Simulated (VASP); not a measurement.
# CsAuF3 (Pm-3m) in VASP: further runs, part 2 of 2

VASP 6.6.1. Earlier steps stand in the parts before.

## Step 3: Single point, PBEsol

This run uses another cell than the first one, of 19.06 Å³/atom, 1.027 times its volume.

File INCAR:

```
PREC = Accurate ; ENCUT = 520
EDIFF = 1E-6 ; ISMEAR = -1
SIGMA = 0.1 ; LREAL = F
LASPH = T ; NELM = 100
ALGO = Normal ; ISIF = 2
LWAVE = F ; LCHARG = T
GGA = PS ; LELF = T
LVHAR = T ; NBANDS = 28
```

File KPOINTS:

```
regular mesh
0
Gamma
  5 5 5
```

File POSCAR:

```
CsAuF3
1.0
    4.5676770000      0.0000000000      0.0000000000
    0.0000000000      4.5676770000      0.0000000000
    0.0000000000      0.0000000000      4.5676770000
Cs Au F
1 1 3
Direct
    0.5000000000      0.5000000000      0.5000000000
    0.0000000000      0.0000000000      0.0000000000
    0.0000000000      0.0000000000      0.5000000000
    0.5000000000      0.0000000000      0.0000000000
    0.0000000000      0.5000000000      0.0000000000
```

Potentials or basis: VASP PAW PBE potentials, release 64 (Cs_sv, Au, F).

The run is started by

```bash
> cat potpaw_PBE.64/Cs_sv/POTCAR potpaw_PBE.64/Au/POTCAR potpaw_PBE.64/F/POTCAR > POTCAR
> mpirun -np 1 vasp_std > vasp.out
```

OUTCAR:

```text
PREC = Accurate
   ENCUT = 520
   EDIFF = 1E-6
   ISMEAR = -1
   LREAL = F
   LASPH = T
   NELM = 100
   ISIF = 2
   GGA = PS

 ion  position               nearest neighbor table
   1  0.500  0.500  0.500-
   2  0.000  0.000  0.000-   3 2.28   4 2.28   5 2.28   3 2.28   5 2.28   4 2.28
   3  0.000  0.000  0.500-   2 2.28   2 2.28
   4  0.500  0.000  0.000-   2 2.28   2 2.28
   5  0.000  0.500  0.000-   2 2.28   2 2.28

  LATTYP: Found a simple cubic cell.
 ALAT       =     4.5676770000

  Lattice vectors:

 A1 = (   4.5676770000,   0.0000000000,   0.0000000000)
 A2 = (   0.0000000000,   4.5676770000,   0.0000000000)
 A3 = (   0.0000000000,   0.0000000000,   4.5676770000)

Analysis of symmetry for initial positions (statically):
=====================================================================
 Subroutine PRICEL returns:
 Original cell was already a primitive cell.

 Routine SETGRP: Setting up the symmetry group for a
 simple cubic supercell.

 Subroutine GETGRP returns: Found 48 space group operations
 (whereof 48 operations were pure point group operations)
 out of a pool of 48 trial point group operations.

The static configuration has the point symmetry O_h .

Analysis of symmetry for dynamics (positions and initial velocities):
=====================================================================
 Subroutine PRICEL returns:
 Original cell was already a primitive cell.

 Routine SETGRP: Setting up the symmetry group for a
 simple cubic supercell.

 Subroutine GETGRP returns: Found 48 space group operations
 (whereof 48 operations were pure point group operations)
 out of a pool of 48 trial point group operations.

The dynamic configuration has the point symmetry O_h .

 Subroutine INISYM returns: Found 48 space group operations
 (whereof 48 operations are pure point group operations),
 and found     1 'primitive' translations

[... 106 lines left out ...]
  volume/ion in A,a.u.               =      19.06       128.62
  Fermi-wavevector in a.u.,A,eV,Ry     =   1.235874  2.335463 20.781316  1.527384
  Thomas-Fermi vector in A             =   2.370505
   LORBIT       =      0    0 simple, 1 ext, 2 COOP (PROOUT), +10 PAW based schemes
   GGA     = PS    functional components
   LHFCALC =     F    Hartree Fock is set to
   AEXX    =    0.0000 exact exchange contribution
   IVDW    =     0    specifies the selected vdW correction
   LEPSILON=     F    determine dielectric tensor
   LRPA    =     F    only Hartree local field effects (RPA)
 non-spin polarized calculation
  energy-cutoff  :      520.00
  volume of cell :       95.30
 maximum number of plane-waves:      2587
 NGX is ok and might be reduce to    36
   NGX = 17   NGY = 17   NGZ = 17

 number of electron      41.0000045 magnetization

 Free energy of the ion-electron system (eV)
  ---------------------------------------------------
  ext. energy  EPLUGINS =         0.00000000
  ---------------------------------------------------
  free energy    TOTEN  =       -18.91731629 eV

  energy without entropy =      -18.87859725  energy(sigma->0) =      -18.89795677

 E-fermi :   0.9523     XC(G=0):  -9.5664

 val. band max:        0.8900284277   @ k =   0.4000   0.2000   0.2000
 cond. band min:       1.5757453264   @ k =   0.4000   0.4000   0.4000
 fundamental gap:      0.6857168987
 Fermi energy:         0.9523301199

 k-point     1 :       0.0000    0.0000    0.0000
  band No.  band energies     occupation
      1     -21.0434      2.00000
      2     -20.7602      2.00000
      3     -20.7602      2.00000
      4     -18.4821      2.00000
      5      -5.5112      2.00000
      6      -5.5112      2.00000
[... 299 lines left out ...]
     27      10.6060      0.00000
     28      10.9495      0.00000

------------------------ aborting loop because EDIFF is reached ----------------------------------------

  FORCE on cell =-STRESS in cart. coord.  units (eV):
  Direction    XX          YY          ZZ          XY          YZ          ZX
  --------------------------------------------------------------------------------------
  -------------------------------------------------------------------------------------
  Total       -2.4408999     -2.4408999     -2.4408999     -0.0000000      0.0000000      0.0000000
  in kB      -41.0368861    -41.0368861    -41.0368861     -0.0000000      0.0000000      0.0000000
  external PRESSURE =     -41.0368861 kB  Pullay stress =       0.0000000 kB

 VOLUME and BASIS-vectors are now :
 -----------------------------------------------------------------------------
  energy-cutoff  :      520.00
  volume of cell :       95.30
      direct lattice vectors                 reciprocal lattice vectors
     4.567677000  0.000000000  0.000000000     0.218929666  0.000000000  0.000000000
     0.000000000  4.567677000  0.000000000     0.000000000  0.218929666  0.000000000
     0.000000000  0.000000000  4.567677000     0.000000000  0.000000000  0.218929666

 POSITION                                       TOTAL-FORCE (eV/Angst)
 -----------------------------------------------------------------------------------
      2.28384      2.28384      2.28384         0.000000      0.000000      0.000000
      0.00000      0.00000      0.00000         0.000000      0.000000      0.000000
      0.00000      0.00000      2.28384         0.000000      0.000000      0.000000
      2.28384      0.00000      0.00000         0.000000      0.000000      0.000000
      0.00000      2.28384      0.00000         0.000000      0.000000      0.000000
 -----------------------------------------------------------------------------------
    total drift:                                0.000000      0.000000     -0.000000

  FREE ENERGIE OF THE ION-ELECTRON SYSTEM (eV)
  ---------------------------------------------------
  free  energy   TOTEN  =       -18.9173162850 eV

  energy  without entropy=      -18.8785972476  energy(sigma->0) =      -18.89795677
```

OSZICAR:

```text
N       E                     dE             d eps       ncg     rms          rms(c)
DAV:   1     0.270728849497E+03    0.27073E+03   -0.21152E+04   568   0.133E+03
DAV:   2    -0.509820113182E+01   -0.27583E+03   -0.26894E+03   672   0.294E+02
DAV:   3    -0.218176997188E+02   -0.16719E+02   -0.16597E+02   660   0.769E+01
DAV:   4    -0.219643738750E+02   -0.14667E+00   -0.14655E+00   608   0.780E+00
DAV:   5    -0.219657471874E+02   -0.13733E-02   -0.13732E-02   648   0.699E-01    0.122E+01
DAV:   6    -0.190654878366E+02    0.29003E+01   -0.11553E+01   576   0.285E+01    0.107E+01
DAV:   7    -0.189772200555E+02    0.88268E-01   -0.12372E+00   592   0.807E+00    0.699E+00
DAV:   8    -0.189419094408E+02    0.35311E-01   -0.46193E-01   592   0.498E+00    0.135E+00
DAV:   9    -0.189189384779E+02    0.22971E-01   -0.60347E-02   616   0.181E+00    0.439E-01
DAV:  10    -0.189170949813E+02    0.18435E-02   -0.13353E-02   600   0.786E-01    0.604E-02
DAV:  11    -0.189172824407E+02   -0.18746E-03   -0.23163E-04   604   0.988E-02    0.314E-02
DAV:  12    -0.189173156032E+02   -0.33162E-04   -0.46976E-05   580   0.503E-02    0.435E-03
DAV:  13    -0.189173162850E+02   -0.68184E-06   -0.24157E-06   640   0.903E-03
   1 F= -.18917316E+02 E0= -.18897957E+02  d E =-.387190E-01
```

stdout:

```text
POSCAR found type information on POSCAR CsAuF
 POSCAR found :  3 types and       5 ions
 scaLAPACK will be used
 -----------------------------------------------------------------------------
|                                                                             |
|                                                                             |
|     You enforced a specific xc type in the INCAR file but a different       |
|     I HOPE YOU KNOW WHAT YOU ARE DOING!                                     |
|                                                                             |
 -----------------------------------------------------------------------------

 LDA part: xc-table for (Slater+PW92), standard interpolation
 POSCAR, INCAR and KPOINTS ok, starting setup
 FFT: planning ... GRIDC
 FFT: planning ... GRID_SOFT
 FFT: planning ... GRID
 WAVECAR not read
 entering main loop
```

Run time: 26 s. Hardware: 1 thread of Intel Xeon Platinum 8488C (Sapphire Rapids), shared host; peak memory 0.21 GiB.

Results:

| Item | Value |
| --- | --- |
| Free energy | -18.9173 eV |
| Pressure | -4.1 GPa |

Caveat: the PAW data sets were made with another functional, which shifts forces and pressure a little; spin-orbit coupling is left out, which moves the levels of the heavy elements; an odd number of electrons without spin polarisation forces a metal; a magnetic or distorted state may lie lower.

## Step 4: Single point, PBEsol

This run uses another cell than the first one, of 19.57 Å³/atom, 1.055 times its volume.

File INCAR:

```
SYSTEM = CsAuF3
  PREC = Accurate
  ENCUT = 520
  EDIFF = 1E-6
  ISMEAR = -1
  SIGMA = 0.1
  LREAL = .FALSE.
  LASPH = .TRUE.
  NELM = 60
  ALGO = Normal
  ISIF = 2
  LWAVE = .FALSE.
  LCHARG = .FALSE.
  GGA = PS
  NBANDS = 28
```

File KPOINTS:

```
Automatic mesh
0
G
  5 5 5
  0 0 0
```

Edit POSCAR of step 3 so:

```diff
@@ -2,5 +2,5 @@
 1.0
-    4.5676770000      0.0000000000      0.0000000000
-    0.0000000000      4.5676770000      0.0000000000
-    0.0000000000      0.0000000000      4.5676770000
+    4.6079229239      0.0000000000      0.0000000000
+    0.0000000000      4.6079229239      0.0000000000
+    0.0000000000      0.0000000000      4.6079229239
 Cs Au F
```

The run is started by

```bash
> cat potpaw_PBE.64/Cs_sv/POTCAR potpaw_PBE.64/Au/POTCAR potpaw_PBE.64/F/POTCAR > POTCAR
> mpirun -np 1 vasp_std > vasp.out
```

Wall time 21 s (1 thread of Intel Xeon Platinum 8488C (Sapphire Rapids), shared host); peak memory 0.21 GiB.

The run converged. Its results:

* Free energy: -18.8469 eV
* Pressure: -5.2 GPa

Levels at points of the mesh, in eV from the Fermi level:
```
           k point  band 18  band 19  band 20  band 21  band 22  band 23  band 24  band 25
(0.00, 0.00, 0.00)    -2.45    -2.45    -1.99    -1.99     1.03     6.26     6.26     7.77
```

Caveat: the PAW data sets were made with another functional, which shifts forces and pressure a little; spin-orbit coupling is left out, which moves the levels of the heavy elements; an odd number of electrons without spin polarisation forces a metal; a magnetic or distorted state may lie lower.

## Step 5: Single point, PBEsol

This run uses another cell than the first one, of 20.08 Å³/atom, 1.082 times its volume.

File INCAR:

```
PREC = Accurate
ENCUT = 520
EDIFF = 1E-6
ISMEAR = -1
SIGMA = 0.1
LREAL = False
LASPH = True
NELM = 80
ALGO = Normal
ISIF = 2
LWAVE = False
LCHARG = False
GGA = PS
NBANDS = 28
```

File KPOINTS:

```
Automatic mesh
0
Gamma
  5 5 5
```

Edit POSCAR of step 4 so:

```diff
@@ -2,5 +2,5 @@
 1.0
-    4.6079229239      0.0000000000      0.0000000000
-    0.0000000000      4.6079229239      0.0000000000
-    0.0000000000      0.0000000000      4.6079229239
+    4.6474778451      0.0000000000      0.0000000000
+    0.0000000000      4.6474778451      0.0000000000
+    0.0000000000      0.0000000000      4.6474778451
 Cs Au F
```

The run is started by

```bash
> cat potpaw_PBE.64/Cs_sv/POTCAR potpaw_PBE.64/Au/POTCAR potpaw_PBE.64/F/POTCAR > POTCAR
> mpirun -np 1 vasp_std > vasp.out
```

Run time: 22 s. Hardware: 1 thread of Intel Xeon Platinum 8488C (Sapphire Rapids), shared host; peak memory 0.21 GiB.

The run converged. Its results:

```
Free energy : -18.7596 eV
Pressure    : -6.2 GPa
```

Levels at points of the mesh, in eV from the Fermi level:
```tsv
k point	band 19	band 20	band 21	band 22	band 23	band 24
(0.00, 0.00, 0.00)	-2.36	-1.94	-1.94	1.04	6.38	6.38
```

Caveat: the PAW data sets were made with another functional, which shifts forces and pressure a little; spin-orbit coupling is left out, which moves the levels of the heavy elements; an odd number of electrons without spin polarisation forces a metal; a magnetic or distorted state may lie lower.

## Step 6: Single point, PBEsol

This run uses another cell than the first one, of 20.58 Å³/atom, 1.110 times its volume.

File INCAR:

```
SYSTEM = CsAuF3
PREC = Accurate
ENCUT = 520
EDIFF = 1E-7
ISMEAR = -1
SIGMA = 0.1
LREAL = .FALSE.
LASPH = .TRUE.
NELM = 60
ALGO = Normal
ISIF = 2
LWAVE = .FALSE.
LCHARG = .FALSE.
GGA = PS
NBANDS = 28
```

File KPOINTS:

```
Automatic mesh
0
G
  5 5 5
  0 0 0
```

Edit POSCAR of step 5 so:

```diff
@@ -2,5 +2,5 @@
 1.0
-    4.6474778451      0.0000000000      0.0000000000
-    0.0000000000      4.6474778451      0.0000000000
-    0.0000000000      0.0000000000      4.6474778451
+    4.6863706813      0.0000000000      0.0000000000
+    0.0000000000      4.6863706813      0.0000000000
+    0.0000000000      0.0000000000      4.6863706813
 Cs Au F
```

Potentials or basis: VASP PAW PBE potentials, release 64 (Cs_sv, Au, F).

The run is started by

```bash
> cat potpaw_PBE.64/Cs_sv/POTCAR potpaw_PBE.64/Au/POTCAR potpaw_PBE.64/F/POTCAR > POTCAR
> mpirun -np 1 vasp_std > vasp.out
```

Wall time 26 s (1 thread of Intel Xeon Platinum 8488C (Sapphire Rapids), shared host); peak memory 0.21 GiB.

Results (log left out):

| Quantity | Value |
| --- | --- |
| Free energy | -18.6588 eV |
| Pressure | -7.0 GPa |

Levels at points of the mesh, in eV from the Fermi level:
```csv
k point,band 19,band 20,band 21,band 22,band 23,band 24
"(0.00, 0.00, 0.00)",-2.28,-1.90,-1.90,1.04,6.48,6.48
```

Caveat: the PAW data sets were made with another functional, which shifts forces and pressure a little; spin-orbit coupling is left out, which moves the levels of the heavy elements; an odd number of electrons without spin polarisation forces a metal; a magnetic or distorted state may lie lower.

## Step 7: The runs side by side

```csv
cell,gap on the mesh (eV),pressure (GPa)
"a = 4.527 Å, 5 atoms",none,-2.7
"a = 4.568 Å, 5 atoms",none,-4.1
"a = 4.608 Å, 5 atoms",none,-5.2
"a = 4.647 Å, 5 atoms",none,-6.2
"a = 4.686 Å, 5 atoms",none,-7.0
```

Alike in all rows: task single point; level PBEsol; potentials or basis VASP PAW PBE potentials, release 64 (Cs_sv, Au, F); no spin polarisation; k mesh 5 × 5 × 5; cutoff (eV) 520; smearing fermi-dirac 0.1 eV.

Caveats: the PAW data sets were made with another functional, which shifts forces and pressure a little; spin-orbit coupling is left out, which moves the levels of the heavy elements; an odd number of electrons without spin polarisation forces a metal; a magnetic or distorted state may lie lower.

Absolute energies hang on the potentials; compare differences alone.
